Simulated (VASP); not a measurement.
# A VASP study of La2O3 (rev-vdW-DF2): structure first, properties next, part 2 of 2

How well does rev-vdW-DF2 reproduce what experiment finds for La2O3? The cell is relaxed first, and properties follow on it. The start is a computed cell from the Materials Project.

VASP 6.6.1; rev-vdW-DF2; plane waves and PAW (La, O).

So far, gap on the k-mesh (eV): step 2 (relaxing cell and atoms (rev-vdW-DF2)) 3.88; step 3 (single point with fields (rev-vdW-DF2)) 3.88; step 5 (density of states (rev-vdW-DF2)) 3.83; step 6 (core levels (rev-vdW-DF2)) 3.88.

### Step 7. Vibrations at Γ (rev-vdW-DF2)

Zone-centre modes test whether the atoms sit at a minimum within this cell. IBRION = 6 takes the force constants from differences of forces between displaced cells, so the forces must be tight.

File INCAR:

```
SYSTEM = La2O3
PREC = Accurate
ENCUT = 520
EDIFF = 1E-08
NELM = 100
ISMEAR = 0
SIGMA = 0.05
LREAL = .FALSE.
ALGO = Normal
GGA = MK
AGGAC = 0
LUSE_VDW = .TRUE.
PARAM1 = 0.1234
PARAM2 = 0.711357
ZAB_VDW = -1.8867
LASPH = .TRUE.
NBANDS = 26
LORBIT = 11
LWAVE = .FALSE.
LCHARG = .FALSE.
KPAR = 4
IBRION = 6
NFREE = 2
POTIM = 0.015
ISIF = 2
NSW = 1
```

File POSCAR:

```
La2O3
1.0
    3.9280473775      0.0000000000      0.0000000000
   -1.9640236888      3.4017888162      0.0000000000
    0.0000000000      0.0000000000      6.0957531635
La O
2 3
Direct
    0.6666666700      0.3333333300      0.7546212379
    0.3333333300      0.6666666700      0.2453787621
    0.6666666700      0.3333333300      0.3536788706
    0.3333333300      0.6666666700      0.6463211294
    0.0000000000      0.0000000000      0.0000000000
```

File KPOINTS:

```
Automatic mesh
0
Gamma
7 7 4
0 0 0
```

The projector-augmented-wave data sets are La and O (PBE family, release 64).

Launch:

```bash
$ mpirun -np 4 vasp_std
```

Wall time 25 min (4 MPI ranks of Intel Xeon Platinum 8559C (Emerald Rapids), shared host); peak memory 2.6 GiB.

The last energy, forces, stress and levels in OUTCAR belong to the last displaced cell, not to the cell of POSCAR.

Numbers from this step:

* pressure of the cell: 0.03328 GPa
* largest force of the cell: 0.001370 eV/Å

Transverse limit, no LO-TO splitting. The modes at Γ (shares of kinetic energy by element, %):

```
mode  frequency (cm⁻¹)  symmetry  La %  O %
   1              -0.2  acoustic    85   15
   2              -0.2  acoustic    85   15
   3              -0.1  acoustic    85   15
   4             103.0        Eg    98    2
   5             103.0        Eg    98    2
   6             189.1       A1g    95    5
   7             192.9        Eu     9   91
   8             192.9        Eu     9   91
   9             195.7       A2u    14   86
  10             360.3        Eu     6   94
  11             360.3        Eu     6   94
  12             388.9       A1g     5   95
  13             393.6        Eg     2   98
  14             393.6        Eg     2   98
  15             435.0       A2u     1   99
```

Displacements in mode 5 (103.0 cm⁻¹), the largest set to 1:
```
La1  0.73 -1.00  0.00
La2 -0.73  1.00  0.00
O3  -0.33  0.45  0.00
O4   0.33 -0.45  0.00
O5   0.00  0.00  0.00
```

Displacements in mode 9 (195.7 cm⁻¹), the largest set to 1:
```
La1  0.00  0.00 -0.12
La2  0.00  0.00 -0.12
O3   0.00  0.00  0.54
O4   0.00  0.00  0.54
O5   0.00  0.00  1.00
```

The three acoustic modes lie within 0.2 cm⁻¹ of zero, and all others are real. By the characters of their eigenvectors the optical modes sort into (cm⁻¹) Raman active: Eg 103, A1g 189, A1g 389, Eg 394; infrared active: Eu 193, A2u 196, Eu 360, A2u 435. With a centre of inversion no mode is active in both.

### Step 8. Volume scan with rev-vdW-DF2

An equation of state needs energies on both sides of the minimum, all on one mesh and cutoff.

INCAR, as its differences from that of step 7:

```diff
@@ -3,3 +3,3 @@
 ENCUT = 520
-EDIFF = 1E-08
+EDIFF = 1E-06
 NELM = 100
@@ -21,6 +21,2 @@
 KPAR = 4
-IBRION = 6
-NFREE = 2
-POTIM = 0.015
 ISIF = 2
-NSW = 1
```

POSCAR, as its differences from that of step 7:

```diff
@@ -2,5 +2,5 @@
 1.0
-    3.9280473775      0.0000000000      0.0000000000
-   -1.9640236888      3.4017888162      0.0000000000
-    0.0000000000      0.0000000000      6.0957531635
+    3.8478606454      0.0000000000      0.0000000000
+   -1.9239303227      3.3323450691      0.0000000000
+    0.0000000000      0.0000000000      5.9713151211
 La O
```

KPOINTS is that of step 7.

Launch:

```bash
$ mpirun -np 4 vasp_std
```

Elapsed: 1.8 min, on 4 MPI ranks; peak memory 1.9 GiB.

The scan keeps the cell's shape and the fractional positions fixed.

Numbers from this step:

* free energy (TOTEN): -34.21 eV
* Fermi energy: 6.761 eV
* pressure: 9.670 GPa
* valence top at k: 0.2857, 0.2857, 0.5
* gap on the k-mesh: 3.904 eV
* least direct gap on the k-mesh: 4.016 eV

Force by atom:

```
atom  x (eV/Å)  y (eV/Å)  z (eV/Å)   size
 La1     0.000     0.000     0.504  0.504
 La2     0.000     0.000    -0.504  0.504
  O3     0.000     0.000     0.077  0.077
  O4     0.000     0.000    -0.077  0.077
  O5     0.000     0.000     0.000  0.000
```

The pressure here is 9.67 GPa.

### Step 9. Volume scan with rev-vdW-DF2 (run 2)

INCAR is that of step 8.

POSCAR, as its differences from that of step 8:

```diff
@@ -2,5 +2,5 @@
 1.0
-    3.8478606454      0.0000000000      0.0000000000
-   -1.9239303227      3.3323450691      0.0000000000
-    0.0000000000      0.0000000000      5.9713151211
+    3.8749591484      0.0000000000      0.0000000000
+   -1.9374795742      3.3558130611      0.0000000000
+    0.0000000000      0.0000000000      6.0133680216
 La O
```

KPOINTS is that of step 8.

Launch:

```bash
$ mpirun -np 4 vasp_std
```

Elapsed: 1.9 min, on 4 MPI ranks; peak memory 1.9 GiB; 7.4 min of CPU time.

Numbers from this step:

```yaml
free_energy_toten: -34.29 eV
fermi_energy: 6.507 eV
pressure: 6.106 GPa
valence_top_at_k: 0.4286, 0, 0.5
least_direct_gap_on_the_k_mesh: 4.028 eV
```

Force by atom:

```
atom  x (eV/Å)  y (eV/Å)  z (eV/Å)   size
 La1     0.000     0.000     0.324  0.324
 La2     0.000     0.000    -0.324  0.324
  O3     0.000     0.000     0.050  0.050
  O4     0.000     0.000    -0.050  0.050
  O5     0.000     0.000     0.000  0.000
```

The pressure falls from 9.67 to 6.11 GPa.

The run ends at a pressure of 6.11 GPa, with forces up to 0.32 eV/Å.

### Step 10. Volume scan with rev-vdW-DF2 (run 3)

INCAR is that of step 9.

POSCAR, as its differences from that of step 9:

```diff
@@ -2,5 +2,5 @@
 1.0
-    3.8749591484      0.0000000000      0.0000000000
-   -1.9374795742      3.3558130611      0.0000000000
-    0.0000000000      0.0000000000      6.0133680216
+    3.9016838491      0.0000000000      0.0000000000
+   -1.9508419246      3.3789573308      0.0000000000
+    0.0000000000      0.0000000000      6.0548408357
 La O
```

KPOINTS is that of step 9.

Launch:

```bash
$ mpirun -np 4 vasp_std
```

The job ended after 1.8 min (4 MPI ranks; peak memory 1.9 GiB; 7.1 min of CPU time).

The pressure falls from 6.11 to 2.90 GPa.

The run ends at a pressure of 2.90 GPa, with forces up to 0.16 eV/Å.

### Step 11. Volume scan with rev-vdW-DF2 (run 4)

INCAR is that of step 10.

POSCAR, as its differences from that of step 10:

```diff
@@ -2,5 +2,5 @@
 1.0
-    3.9016838491      0.0000000000      0.0000000000
-   -1.9508419246      3.3789573308      0.0000000000
-    0.0000000000      0.0000000000      6.0548408357
+    3.9280473775      0.0000000000      0.0000000000
+   -1.9640236888      3.4017888162      0.0000000000
+    0.0000000000      0.0000000000      6.0957531635
 La O
```

KPOINTS is that of step 10.

Launch:

```bash
$ mpirun -np 4 vasp_std
```

The job ended after 1.9 min (4 MPI ranks; peak memory 1.9 GiB).

The pressure falls from 2.90 to 0.02 GPa.

The run ends at a pressure of 0.02 GPa, with forces up to 5.5e-4 eV/Å.

### Step 12. Volume scan with rev-vdW-DF2 (run 5)

INCAR is that of step 11.

POSCAR, as its differences from that of step 11:

```diff
@@ -2,5 +2,5 @@
 1.0
-    3.9280473775      0.0000000000      0.0000000000
-   -1.9640236888      3.4017888162      0.0000000000
-    0.0000000000      0.0000000000      6.0957531635
+    3.9540616944      0.0000000000      0.0000000000
+   -1.9770308473      3.4243178755      0.0000000000
+    0.0000000000      0.0000000000      6.1361235663
 La O
```

KPOINTS is that of step 11.

Launch:

```bash
$ mpirun -np 4 vasp_std
```

It took 1.7 min on 4 MPI ranks; peak memory 1.9 GiB; 6.8 min of CPU time.

The pressure falls from 0.02 to -2.57 GPa.

The run ends at a pressure of -2.57 GPa, with forces up to 0.14 eV/Å.

### Step 13. Volume scan with rev-vdW-DF2 (run 6)

INCAR is that of step 12.

POSCAR, as its differences from that of step 12:

```diff
@@ -2,5 +2,5 @@
 1.0
-    3.9540616944      0.0000000000      0.0000000000
-   -1.9770308473      3.4243178755      0.0000000000
-    0.0000000000      0.0000000000      6.1361235663
+    3.9797381392      0.0000000000      0.0000000000
+   -1.9898690696      3.4465543289      0.0000000000
+    0.0000000000      0.0000000000      6.1759696410
 La O
```

KPOINTS is that of step 12.

Launch:

```bash
$ mpirun -np 4 vasp_std
```

The job ended after 1.9 min (4 MPI ranks; peak memory 1.9 GiB).

The pressure falls from -2.57 to -4.89 GPa.

The run ends at a pressure of -4.89 GPa, with forces up to 0.28 eV/Å.

### Step 14. Volume scan with rev-vdW-DF2 (run 7)

A prediction first. A parabola through the 6 pressures of evenly scaled cells so far, P = 0.02 -137.0 t +306 t² GPa with t = ln(V/V₁) and V₁ the volume at scale 1, gives -6.93 GPa at t = +0.0583.

INCAR is that of step 13.

POSCAR, as its differences from that of step 13:

```diff
@@ -2,5 +2,5 @@
 1.0
-    3.9797381392      0.0000000000      0.0000000000
-   -1.9898690696      3.4465543289      0.0000000000
-    0.0000000000      0.0000000000      6.1759696410
+    4.0050874732      0.0000000000      0.0000000000
+   -2.0025437366      3.4685074962      0.0000000000
+    0.0000000000      0.0000000000      6.2153080878
 La O
```

KPOINTS is that of step 13.

Launch:

```bash
$ mpirun -np 4 vasp_std
```

The job ended after 88 s (4 MPI ranks; peak memory 1.9 GiB; 5.8 min of CPU time).

The pressure falls from -4.89 to -6.99 GPa. The parabola predicted -6.93 GPa, +0.06 GPa off.

### Step 15. The series together

Times are for 4 MPI ranks of Intel Xeon Platinum 8559C (Emerald Rapids), shared host. Results by setting:

```
no.  volume scale  energy above the lowest point (meV/atom)  pressure (GPa)  gap on the k-mesh (eV)     time  memory (GiB)
  1          0.94                                     28.93           9.670                   3.904  1.8 min           1.9
  2          0.96                                     12.63           6.106                   3.904  1.9 min           1.9
  3          0.98                                      3.23           2.904                   3.895  1.8 min           1.9
  4             1                                         0         0.02215                   3.882  1.9 min           1.9
  5          1.02                                      2.34          -2.569                   3.850  1.7 min           1.9
  6          1.04                                      9.68          -4.892                   3.817  1.9 min           1.9
  7          1.06                                     21.51          -6.987                   3.782     88 s           1.9
```

### Step 16. Fit for rev-vdW-DF2

This step: Birch-Murnaghan fit, rev-vdW-DF2; plane waves and PAW (VASP 6.6.1).

This step runs nothing: it gathers the runs above.

Numbers from this step:

```yaml
pressure_derivative_of_the_bulk_modulus: 4.314
r_m_s_error_of_the_fit: 3.94e-6 eV/atom
minimum_inside_the_sampled_range: yes
bulk_modulus: 135.8 GPa
equilibrium_volume_of_the_fit: 16.31 Å³/atom
```

Table of energy above the fitted minimum by volume:

```
volume (Å³/atom)  energy above the fitted minimum (eV/atom)
          15.313                                     0.0289
          15.639                                     0.0126
          15.965                                    0.00324
          16.291                                     8.3e-6
          16.617                                    0.00234
          16.942                                    0.00968
          17.268                                     0.0215
```

The fitted volume lies +0.12 % from the relaxed one. At a finite cutoff and mesh the minimum of the energy and the zero of the stress don't quite coincide, and the relaxation stops at a threshold. The atoms bear forces along the scan, since they were held; freeing them would lower the modulus.

### Step 17. Total energy, forces and stress (rev-vdW-DF2), changed input

This step: rev-vdW-DF2; plane waves and PAW (La, O) (VASP 6.6.1).

A single point gives energy, forces and stress at these settings. Some settings are moved from the usual, to see what they do.

INCAR, as its differences from that of step 14:

```diff
@@ -2,3 +2,3 @@
 PREC = Accurate
-ENCUT = 520
+ENCUT = 300
 EDIFF = 1E-06
@@ -16,3 +16,3 @@
 LASPH = .TRUE.
-NBANDS = 26
+NBANDS = 22
 LORBIT = 11
```

POSCAR, as its differences from that of step 14:

```diff
@@ -2,5 +2,5 @@
 1.0
-    4.0050874732      0.0000000000      0.0000000000
-   -2.0025437366      3.4685074962      0.0000000000
-    0.0000000000      0.0000000000      6.2153080878
+    3.9280473775      0.0000000000      0.0000000000
+   -1.9640236888      3.4017888162      0.0000000000
+    0.0000000000      0.0000000000      6.0957531635
 La O
```

KPOINTS is that of step 14.

Launch:

```bash
$ mpirun -np 4 vasp_std
```

Wall time 32 s (4 MPI ranks); peak memory 1.3 GiB.

The run converged; its settings lie outside those of the reference runs, so its numbers are set aside.

Against the sound run on this cell (volume scan with rev-vdW-DF2) the energy at zero smearing moves by -55.8 meV an atom and the pressure by -28.54 GPa.

Settings moved from the usual: ENCUT = 300 and NBANDS = 22.

The cutoff falls from 520 to 300 eV, which shrinks the basis; the stress suffers most (Pulay stress), and PAW energies need not rise evenly as the basis shrinks.

### Step 18. Summary of results

| Property | Result |
| --- | --- |
| relaxed volume | 16.29 Å³/atom |
| relaxed conventional cell a, b, c | 3.928, 3.928, 6.096 Å; angles 90.0, 90.0, 120.0° |
| space group after relaxing, within 0.02 Å | P-3m1 (No. 164) |
| band gap | 3.80 eV, indirect (least direct gap of that run 3.90 eV) |
| gap among the points of the DOS mesh alone, an upper bound | 3.83 eV |
| shallowest level of the frozen cores | La1 4d, 93.4 eV deep |
| highest zone-centre mode | 435 cm⁻¹ |
| bulk modulus from the fit | 136 GPa |
| volume from the fit | 16.3 Å³/atom |

With rev-vdW-DF2, La2O3 relaxes to 16.29 Å³/atom in space group P-3m1 (held by the symmetry of the run), has an indirect gap of 3.80 eV and has a bulk modulus of 136 GPa at fixed shape and positions, an upper bound. Bands along the symmetry lines (rev-vdW-DF2): The path shows an indirect gap of 3.80 eV (valence top at L, conduction bottom at K). The least direct gap is 3.90 eV. Vibrations at Γ (rev-vdW-DF2): The highest mode in this list at Γ, 435.0 cm⁻¹, is mostly motion of O (99 % of the kinetic energy). Spin-orbit coupling is left out, and with elements this heavy it would split and shift bands near the edges, and it can change the kind of a small gap. Modes at Γ alone can't show that the crystal is stable at other wave vectors, and the LO-TO splitting is not included. No search among competing phases was made, and a listed structure need not be the one stable at ambient conditions. All values are for a static lattice at zero temperature.

Calculation against experiment:

```
              quantity  measured     rev-vdW-DF2
lattice constant a (Å)     3.937  3.928 (-0.2 %)
lattice constant c (Å)     6.132  6.096 (-0.6 %)
```

Measured values from pmc:6696329 (2019).

Verdict: The lattice constant a is off by -0.2 %: good agreement. The lattice constant c is off by -0.6 %: good agreement. The grades are ours: good and fair within 0.7 and 1.5 % for the lattice constant a and 0.8 and 2 % for the lattice constant c. For lattice constants the calculation has a static lattice, without zero-point motion or thermal expansion.

[Lines on the potential files, build, host, timing and source positions are cut from VASP's logs without a mark.]

[Logs are printed without paths, hosts, clocks, repeated set-up lines and the standing remarks that a program may print on its own settings, such as how far it seeks lower states.]

[Hosts, paths, dates, database ids (printed as entryN), source tags and the programs' standing remarks are cut or masked in the printed files.]

[A measured line is paired with the nearest computed mode of its activity, which favours agreement.]

[In band tables of VASP the shares of atoms and orbitals are scaled to a sum of 1 inside the atoms' spheres.]
